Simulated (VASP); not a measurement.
# SiO2: convergence with the number of MPI ranks and speed settings, part 2 of 4

A convergence test on SiO2: the number of MPI ranks and speed settings. The series runs use r2SCAN. The start is a cell from a database of measured crystal structures.

VASP 6.6.1; r2SCAN; plane waves and PAW (Si, O).

So far. Step 5 (Number of MPI ranks: 8 ranks): Against the first of the series the energy stays within 0.01 meV an atom and the pressure within 0.01 GPa, after 13 cycles in 2 min.

## (7) Speed settings: KPAR = 1, NCORE = 1

This step: r2SCAN; plane waves and PAW (Si, O) (VASP 6.6.1).

KPAR splits the ranks over k-points and NCORE shares a band among ranks; these and NSIM or LPLANE change the time, not the physics, while LREAL, PREC, ALGO and ISYM can move both.

Input file INCAR:

```
SYSTEM = SiO2
PREC = Accurate
ENCUT = 520
EDIFF = 1E-06
NELM = 100
ISMEAR = -1
SIGMA = 0.05
LREAL = .FALSE.
ALGO = Normal
METAGGA = R2SCAN
LASPH = .TRUE.
NBANDS = 33
LORBIT = 11
LWAVE = .FALSE.
LCHARG = .FALSE.
KPAR = 1
NCORE = 1
ISIF = 2
```

Input file POSCAR:

```
SiO2
1.0
    4.9163600000      0.0000000000      0.0000000000
   -2.4581800000      4.2576926541      0.0000000000
    0.0000000000      0.0000000000      5.4084000000
Si O
3 6
Direct
    0.4697300000      0.0000000000      0.6666666667
    0.0000000000      0.4697300000      0.3333333333
    0.5302700000      0.5302700000      0.0000000000
    0.4135400000      0.2675800000      0.7855800000
    0.7324200000      0.1459600000      0.4522466667
    0.8540400000      0.5864600000      0.1189133333
    0.2675800000      0.4135400000      0.2144200000
    0.1459600000      0.7324200000      0.5477533333
    0.5864600000      0.8540400000      0.8810866667
```

Input file KPOINTS:

```
Automatic mesh
0
Gamma
6 6 5
0 0 0
```

The projector-augmented-wave data sets are Si and O (PBE family, release 64).

Started as:

```console
mpirun -np 8 vasp_std
```

Log:

```text
[banner, memory and clock lines left out]
running    8 mpi-ranks, on    1 nodes
 distrk:  each k-point on    8 cores,    1 groups
 distr:  one band on    1 cores,    8 groups

 POSCAR found type information on POSCAR SiO
 POSCAR found :  2 types and       9 ions
 [... a notice as in an earlier step ...]

 [... a notice as in an earlier step ...]

 LDA part: xc-table for (None), standard interpolation
|                                                                             |
|           W    W    AA    RRRRR   N    N  II  N    N   GGGG   !!!           |
|           W    W   A  A   R    R  NN   N  II  NN   N  G    G  !!!           |
|           W    W  A    A  R    R  N N  N  II  N N  N  G       !!!           |
|           W WW W  AAAAAA  RRRRR   N  N N  II  N  N N  G  GGG   !            |
|           WW  WW  A    A  R   R   N   NN  II  N   NN  G    G                |
|           W    W  A    A  R    R  N    N  II  N    N   GGGG   !!!           |
|                                                                             |
|     The number of bands has been changed from the values supplied in        |
|     The orbitals not found in the WAVECAR file will be initialized with     |
|     random numbers, which is usually adequate. For correlated               |
|     calculations, however, you should redo the groundstate calculation.     |
|     I found NBANDS = 33. Now, NBANDS = 40.                                  |
|                                                                             |

 POSCAR, INCAR and KPOINTS ok, starting setup
 FFT: planning ... GRIDC
 FFT: planning ... GRID_SOFT
 FFT: planning ... GRID
 WAVECAR not read
 entering main loop
       N       E                     dE             d eps       ncg     rms          rms(c)
DAV:   1     0.216942637332E+03    0.21694E+03   -0.25248E+04  2168   0.114E+03
DAV:   2    -0.969153749462E+02   -0.31386E+03   -0.30192E+03  2696   0.274E+02
DAV:   3    -0.113022709246E+03   -0.16107E+02   -0.16030E+02  2720   0.618E+01
DAV:   4    -0.113157338610E+03   -0.13463E+00   -0.13457E+00  2640   0.638E+00
DAV:   5    -0.113158636366E+03   -0.12978E-02   -0.12977E-02  2736   0.610E-01    0.262E+01
DAV:   6    -0.889367941855E+02    0.24222E+02   -0.15724E+01  2456   0.197E+01    0.153E+01
DAV:   7    -0.893026764524E+02   -0.36588E+00   -0.26894E+00  2728   0.787E+00    0.527E+00
DAV:   8    -0.893981998678E+02   -0.95523E-01   -0.12858E-01  2624   0.243E+00    0.181E+00
DAV:   9    -0.894229865805E+02   -0.24787E-01   -0.63293E-02  2560   0.128E+00    0.469E-01
DAV:  10    -0.894240157862E+02   -0.10292E-02   -0.10644E-03  2648   0.197E-01    0.203E-01
DAV:  11    -0.894245537386E+02   -0.53795E-03   -0.50530E-04  2592   0.154E-01    0.377E-02
DAV:  12    -0.894245491776E+02    0.45610E-05   -0.16024E-05  2752   0.242E-02    0.227E-02
DAV:  13    -0.894245481132E+02    0.10644E-05   -0.28777E-06  2440   0.934E-03    0.415E-03
DAV:  14    -0.894245483353E+02   -0.22208E-06   -0.24530E-07  1904   0.284E-03
   1 F= -.89424548E+02 E0= -.89424548E+02  d E =-.174180E-10
```

The job ended after 2.2 min (8 MPI ranks of AMD EPYC 7R43, shared host; peak memory 1 GiB; 18 min of CPU time).

OUTCAR, selected parts (step 7):

```text
   k-points           NKPTS =     27   k-points in BZ     NKDIM =     27   number of bands    NBANDS=     40

   NELECT =      48.0000    total number of electrons

 E-fermi :   1.8245

 k-point     1 :       0.0000    0.0000    0.0000
  band No.  band energies     occupation
    ...
     20      -0.3916      2.00000
     21      -0.3916      2.00000
     22      -0.0652      2.00000
     23       0.3117      2.00000
     24       0.3117      2.00000
     25       7.2680      0.00000
     26      10.7254      0.00000
     27      10.7254      0.00000
     28      11.2506      0.00000
     29      11.2506      0.00000
    ...

  Total        1.1868326      1.1868326      1.1464878     -0.0000000      0.0000000      0.0000000
  in kB       16.7962866     16.7962866     16.2253185     -0.0000000      0.0000000      0.0000000
  external PRESSURE =      16.6059639 kB  Pullay stress =       0.0000000 kB

 POSITION                                       TOTAL-FORCE (eV/Angst)
 -----------------------------------------------------------------------------------
      2.30936      0.00000      3.60560         0.015908      0.000000      0.000000
     -1.15468      1.99997      1.80280        -0.007954      0.013777      0.000000
      1.30350      2.25773      0.00000        -0.007954     -0.013777      0.000000
      1.37535      1.13927      4.24873        -0.089864      0.040743     -0.018826
      3.24204      0.62145      2.44593         0.009647     -0.098195     -0.018826
      2.75714      2.49697      0.64313         0.080216      0.057453     -0.018826
      0.29896      1.76073      1.15967         0.080216     -0.057453      0.018826
     -1.08283      3.11842      2.96247        -0.089864     -0.040743      0.018826
      0.78386      3.63624      4.76527         0.009647      0.098195      0.018826
 -----------------------------------------------------------------------------------
    total drift:                               -0.000029     -0.000049      0.000000

  FREE ENERGIE OF THE ION-ELECTRON SYSTEM (eV)
  ---------------------------------------------------
  free  energy   TOTEN  =       -89.4245483353 eV

  energy  without entropy=      -89.4245483353  energy(sigma->0) =      -89.42454834

[... 9 parts as in an earlier step ...]

[... 7 further parts left out ...]
```

Numbers from this step:

```yaml
electronic_steps: 14
bands: 40
fermi_energy: 1.825 eV
pressure: 1.661 GPa
gap_on_the_k_mesh: 6.639 eV
```

The series starts at -9.9361 eV an atom and 1.66 GPa, after 14 cycles in 2.2 min.

## (8) Speed settings: KPAR = 1, NCORE = 2

INCAR: that of step 7 with these lines changed.

```diff
@@ -16,3 +16,3 @@
 KPAR = 1
-NCORE = 1
+NCORE = 2
 ISIF = 2
```

POSCAR is that of step 7.

KPOINTS is that of step 7.

Started as:

```console
mpirun -np 8 vasp_std
```

Log:

```text
[banner, memory and clock lines left out]
running    8 mpi-ranks, on    1 nodes
[...]
[... a notice as in an earlier step ...]

 LDA part: xc-table for (None), standard interpolation
|                                                                             |
|           W    W    AA    RRRRR   N    N  II  N    N   GGGG   !!!           |
|           W    W   A  A   R    R  NN   N  II  NN   N  G    G  !!!           |
|           W    W  A    A  R    R  N N  N  II  N N  N  G       !!!           |
|           W WW W  AAAAAA  RRRRR   N  N N  II  N  N N  G  GGG   !            |
|           WW  WW  A    A  R   R   N   NN  II  N   NN  G    G                |
|           W    W  A    A  R    R  N    N  II  N    N   GGGG   !!!           |
|                                                                             |
|     The number of bands has been changed from the values supplied in        |
|     The orbitals not found in the WAVECAR file will be initialized with     |
|     random numbers, which is usually adequate. For correlated               |
|     calculations, however, you should redo the groundstate calculation.     |
|     I found NBANDS = 33. Now, NBANDS = 36.                                  |
|                                                                             |

 POSCAR, INCAR and KPOINTS ok, starting setup
[...]
entering main loop
       N       E                     dE             d eps       ncg     rms          rms(c)
DAV:   1     0.238391588585E+03    0.23839E+03   -0.25685E+04  1944   0.126E+03
DAV:   2    -0.959650407945E+02   -0.33436E+03   -0.32405E+03  2548   0.296E+02
DAV:   3    -0.112998327372E+03   -0.17033E+02   -0.16961E+02  2456   0.683E+01
DAV:   4    -0.113156822484E+03   -0.15850E+00   -0.15835E+00  2408   0.746E+00
[...]
DAV:  11    -0.894245560283E+02   -0.46809E-03   -0.43114E-04  2136   0.149E-01    0.438E-02
DAV:  12    -0.894245490461E+02    0.69822E-05   -0.16796E-05  2528   0.264E-02    0.231E-02
DAV:  13    -0.894245482343E+02    0.81185E-06   -0.32891E-06  1964   0.104E-02
   1 F= -.89424548E+02 E0= -.89424548E+02  d E =-.219194E-10
```

Elapsed: 89 s, on 8 MPI ranks; peak memory 0.89 GiB.

From OUTCAR (step 8):

```text
  Total        1.1849872      1.1849872      1.1446956     -0.0000000      0.0000000      0.0000000
  in kB       16.7701696     16.7701696     16.1999555     -0.0000000      0.0000000      0.0000000
  external PRESSURE =      16.5800982 kB  Pullay stress =       0.0000000 kB

 POSITION                                       TOTAL-FORCE (eV/Angst)
 -----------------------------------------------------------------------------------
      2.30936      0.00000      3.60560         0.015953     -0.000000      0.000000
     -1.15468      1.99997      1.80280        -0.007977      0.013816      0.000000
      1.30350      2.25773      0.00000        -0.007977     -0.013816      0.000000
      1.37535      1.13927      4.24873        -0.090261      0.040637     -0.019021
      3.24204      0.62145      2.44593         0.009937     -0.098487     -0.019021
      2.75714      2.49697      0.64313         0.080324      0.057849     -0.019021
      0.29896      1.76073      1.15967         0.080324     -0.057849      0.019021
     -1.08283      3.11842      2.96247        -0.090261     -0.040637      0.019021
      0.78386      3.63624      4.76527         0.009937      0.098487      0.019021
 -----------------------------------------------------------------------------------
    total drift:                               -0.000029     -0.000049      0.000000

  FREE ENERGIE OF THE ION-ELECTRON SYSTEM (eV)
  ---------------------------------------------------
  free  energy   TOTEN  =       -89.4245482343 eV

  energy  without entropy=      -89.4245482343  energy(sigma->0) =      -89.42454823

[... 1 part as in an earlier step ...]

[... 2 further parts left out ...]
[key lines of the parts left out:]
E-fermi :   1.8127
```

Against the first of the series the energy stays within 0.01 meV an atom and the pressure within 0.01 GPa, after 13 cycles in 89 s.

## (9) Speed settings: KPAR = 1, NCORE = 8

INCAR: that of step 8 with these lines changed.

```diff
@@ -16,3 +16,3 @@
 KPAR = 1
-NCORE = 2
+NCORE = 8
 ISIF = 2
```

POSCAR is that of step 8.

KPOINTS is that of step 8.

Started as:

```console
mpirun -np 8 vasp_std
```

Log:

```text
[banner, memory and clock lines left out]
running    8 mpi-ranks, on    1 nodes
[...]
[... a notice as in an earlier step ...]

 [... a notice as in an earlier step ...]

 LDA part: xc-table for (None), standard interpolation
 POSCAR, INCAR and KPOINTS ok, starting setup
[...]
entering main loop
       N       E                     dE             d eps       ncg     rms          rms(c)
[... 1 cycle as in an earlier step ...]
DAV:   2    -0.947103840935E+02   -0.34822E+03   -0.33494E+03  2279   0.316E+02
[... 1 cycle as in an earlier step ...]
DAV:   4    -0.113155940331E+03   -0.18939E+00   -0.18920E+00  2220   0.874E+00
[... 1 cycle as in an earlier step ...]
DAV:   6    -0.889393086868E+02    0.24219E+02   -0.20915E+01  2117   0.238E+01    0.149E+01
DAV:   7    -0.893013792388E+02   -0.36207E+00   -0.28278E+00  2211   0.885E+00    0.537E+00
DAV:   8    -0.894031604362E+02   -0.10178E+00   -0.19900E-01  2124   0.310E+00    0.165E+00
DAV:   9    -0.894232861470E+02   -0.20126E-01   -0.77317E-02  2180   0.157E+00    0.468E-01
DAV:  10    -0.894241542619E+02   -0.86811E-03   -0.26525E-03  2204   0.321E-01    0.156E-01
DAV:  11    -0.894245558219E+02   -0.40156E-03   -0.39032E-04  2092   0.145E-01    0.440E-02
DAV:  12    -0.894245487510E+02    0.70709E-05   -0.15705E-05  2236   0.268E-02    0.218E-02
DAV:  13    -0.894245482208E+02    0.53023E-06   -0.43665E-06  1988   0.124E-02
   1 F= -.89424548E+02 E0= -.89424548E+02  d E =-.723666E-10
```

The job ended after 89 s (8 MPI ranks; peak memory 0.89 GiB).

Parts of OUTCAR (step 9):

```text
  FREE ENERGIE OF THE ION-ELECTRON SYSTEM (eV)
  ---------------------------------------------------
  free  energy   TOTEN  =       -89.4245482208 eV

  energy  without entropy=      -89.4245482207  energy(sigma->0) =      -89.42454822

[... 4 parts as in an earlier step ...]

[... 1 further part left out ...]
[key lines of the parts left out:]
E-fermi :   1.7506
```

Against the first of the series the energy stays within 0.01 meV an atom; the pressure moves by -0.01 GPa, after 13 cycles in 89 s.

## (10) Speed settings: KPAR = 2, NCORE = 1

INCAR: that of step 9 with these lines changed.

```diff
@@ -15,4 +15,4 @@
 LCHARG = .FALSE.
-KPAR = 1
-NCORE = 8
+KPAR = 2
+NCORE = 1
 ISIF = 2
```

POSCAR is that of step 9.

KPOINTS is that of step 9.

Started as:

```console
mpirun -np 8 vasp_std
```

Log:

```text
[banner, memory and clock lines left out]
running    8 mpi-ranks, on    1 nodes
[...]
[... a notice as in an earlier step ...]

 [... a notice as in an earlier step ...]

 LDA part: xc-table for (None), standard interpolation
 [... a notice as in an earlier step ...]

 POSCAR, INCAR and KPOINTS ok, starting setup
[...]
entering main loop
       N       E                     dE             d eps       ncg     rms          rms(c)
[... 1 cycle as in an earlier step ...]
DAV:   2    -0.959650407944E+02   -0.33436E+03   -0.32405E+03  2548   0.296E+02
[... 3 cycles as in an earlier step ...]
DAV:   6    -0.889381757892E+02    0.24220E+02   -0.18015E+01  2288   0.218E+01    0.152E+01
DAV:   7    -0.893020530461E+02   -0.36388E+00   -0.28017E+00  2360   0.847E+00    0.530E+00
[... 1 cycle as in an earlier step ...]
DAV:   9    -0.894230916954E+02   -0.23373E-01   -0.69531E-02  2236   0.142E+00    0.458E-01
[... 1 cycle as in an earlier step ...]
DAV:  11    -0.894245560282E+02   -0.46809E-03   -0.43114E-04  2136   0.149E-01    0.438E-02
DAV:  12    -0.894245490460E+02    0.69821E-05   -0.16796E-05  2528   0.264E-02    0.231E-02
DAV:  13    -0.894245482342E+02    0.81183E-06   -0.32891E-06  1964   0.104E-02
   1 F= -.89424548E+02 E0= -.89424548E+02  d E =-.219194E-10
```

Run time: 77 s. Hardware: 8 MPI ranks; peak memory 1.3 GiB.

Parts of OUTCAR (step 10):

```text
  Total        1.1849872      1.1849872      1.1446956     -0.0000000      0.0000000      0.0000000
  in kB       16.7701695     16.7701695     16.1999555     -0.0000000      0.0000000      0.0000000
  external PRESSURE =      16.5800982 kB  Pullay stress =       0.0000000 kB

 POSITION                                       TOTAL-FORCE (eV/Angst)
 -----------------------------------------------------------------------------------
      2.30936      0.00000      3.60560         0.015953     -0.000000      0.000000
     -1.15468      1.99997      1.80280        -0.007977      0.013816     -0.000000
      1.30350      2.25773      0.00000        -0.007977     -0.013816      0.000000
      1.37535      1.13927      4.24873        -0.090261      0.040637     -0.019021
      3.24204      0.62145      2.44593         0.009937     -0.098487     -0.019021
      2.75714      2.49697      0.64313         0.080324      0.057849     -0.019021
      0.29896      1.76073      1.15967         0.080324     -0.057849      0.019021
     -1.08283      3.11842      2.96247        -0.090261     -0.040637      0.019021
      0.78386      3.63624      4.76527         0.009937      0.098487      0.019021
 -----------------------------------------------------------------------------------
    total drift:                               -0.000029     -0.000049      0.000000

  FREE ENERGIE OF THE ION-ELECTRON SYSTEM (eV)
  ---------------------------------------------------
  free  energy   TOTEN  =       -89.4245482342 eV

  energy  without entropy=      -89.4245482342  energy(sigma->0) =      -89.42454823

[... 2 parts as in an earlier step ...]

[... 1 further part left out ...]
[key lines of the parts left out:]
E-fermi :   1.8127
```

Against the first of the series the energy stays within 0.01 meV an atom and the pressure within 0.01 GPa, after 13 cycles in 77 s.

## (11) Speed settings: KPAR = 2, NCORE = 4

INCAR: that of step 10 with these lines changed.

```diff
@@ -16,3 +16,3 @@
 KPAR = 2
-NCORE = 1
+NCORE = 4
 ISIF = 2
```

POSCAR is that of step 10.

KPOINTS is that of step 10.

Started as:

```console
mpirun -np 8 vasp_std
```

Log:

```text
[banner, memory and clock lines left out]
running    8 mpi-ranks, on    1 nodes
[...]
[... a notice as in an earlier step ...]

 LDA part: xc-table for (None), standard interpolation
 POSCAR, INCAR and KPOINTS ok, starting setup
[...]
entering main loop
       N       E                     dE             d eps       ncg     rms          rms(c)
[... 6 cycles as in an earlier step ...]
DAV:   7    -0.893013792387E+02   -0.36207E+00   -0.28278E+00  2211   0.885E+00    0.537E+00
[... 2 cycles as in an earlier step ...]
DAV:  10    -0.894241542618E+02   -0.86811E-03   -0.26525E-03  2204   0.321E-01    0.156E-01
DAV:  11    -0.894245558218E+02   -0.40156E-03   -0.39032E-04  2092   0.145E-01    0.440E-02
DAV:  12    -0.894245487509E+02    0.70709E-05   -0.15705E-05  2236   0.268E-02    0.218E-02
DAV:  13    -0.894245482207E+02    0.53027E-06   -0.43665E-06  1988   0.124E-02
   1 F= -.89424548E+02 E0= -.89424548E+02  d E =-.723666E-10
```

Elapsed: 70 s, on 8 MPI ranks; peak memory 1.2 GiB; 9.1 min of CPU time.

OUTCAR, selected parts (step 11):

```text
  Total        1.1806890      1.1806890      1.1404025      0.0000000      0.0000000      0.0000000
  in kB       16.7093412     16.7093412     16.1391978      0.0000000      0.0000000      0.0000000
  external PRESSURE =      16.5192934 kB  Pullay stress =       0.0000000 kB

 POSITION                                       TOTAL-FORCE (eV/Angst)
 -----------------------------------------------------------------------------------
      2.30936      0.00000      3.60560         0.015956     -0.000000     -0.000000
     -1.15468      1.99997      1.80280        -0.007978      0.013818     -0.000000
      1.30350      2.25773      0.00000        -0.007978     -0.013818     -0.000000
      1.37535      1.13927      4.24873        -0.090269      0.040647     -0.019031
      3.24204      0.62145      2.44593         0.009933     -0.098499     -0.019031
      2.75714      2.49697      0.64313         0.080336      0.057852     -0.019031
      0.29896      1.76073      1.15967         0.080336     -0.057852      0.019031
     -1.08283      3.11842      2.96247        -0.090269     -0.040647      0.019031
      0.78386      3.63624      4.76527         0.009933      0.098499      0.019031
 -----------------------------------------------------------------------------------
    total drift:                               -0.000029     -0.000049      0.000000

  FREE ENERGIE OF THE ION-ELECTRON SYSTEM (eV)
  ---------------------------------------------------
  free  energy   TOTEN  =       -89.4245482207 eV

  energy  without entropy=      -89.4245482206  energy(sigma->0) =      -89.42454822

[... 2 parts as in an earlier step ...]

[... 1 further part left out ...]
[key lines of the parts left out:]
E-fermi :   1.7506
```

Against the first of the series the energy stays within 0.01 meV an atom; the pressure moves by -0.01 GPa, after 13 cycles in 70 s.

## (12) Speed settings: KPAR = 8, NCORE = 1

INCAR: that of step 11 with these lines changed.

```diff
@@ -15,4 +15,4 @@
 LCHARG = .FALSE.
-KPAR = 2
-NCORE = 4
+KPAR = 8
+NCORE = 1
 ISIF = 2
```

POSCAR is that of step 11.

KPOINTS is that of step 11.

Started as:

```console
mpirun -np 8 vasp_std
```

Log:

```text
[banner, memory and clock lines left out]
running    8 mpi-ranks, on    1 nodes
[...]
[... a notice as in an earlier step ...]

 [... a notice as in an earlier step ...]

 LDA part: xc-table for (None), standard interpolation
 POSCAR, INCAR and KPOINTS ok, starting setup
[...]
entering main loop
       N       E                     dE             d eps       ncg     rms          rms(c)
[... 13 cycles as in an earlier step ...]
   1 F= -.89424548E+02 E0= -.89424548E+02  d E =-.723666E-10
```

Run time: 91 s. Hardware: 8 MPI ranks; peak memory 2.2 GiB.

From OUTCAR (step 12):

```text
[... 6 parts as in an earlier step ...]

[... 1 further part left out ...]
[key lines of the parts left out:]
E-fermi :   1.7506
```

Against the first of the series the energy stays within 0.01 meV an atom; the pressure moves by -0.01 GPa, after 13 cycles in 91 s.

(Part 2 of 4 ends here.)

[Lines on the potential files, build, host, timing and source positions are cut from VASP's logs without a mark.]

[Logs are printed without paths, hosts, clocks, repeated set-up lines and the standing remarks that a program may print on its own settings, such as how far it seeks lower states.]

[Hosts, paths, dates, database ids (printed as entryN), source tags and the programs' standing remarks are cut or masked in the printed files.]

[A measured line is paired with the nearest computed mode of its activity, which favours agreement.]

[In band tables of VASP the shares of atoms and orbitals are scaled to a sum of 1 inside the atoms' spheres.]
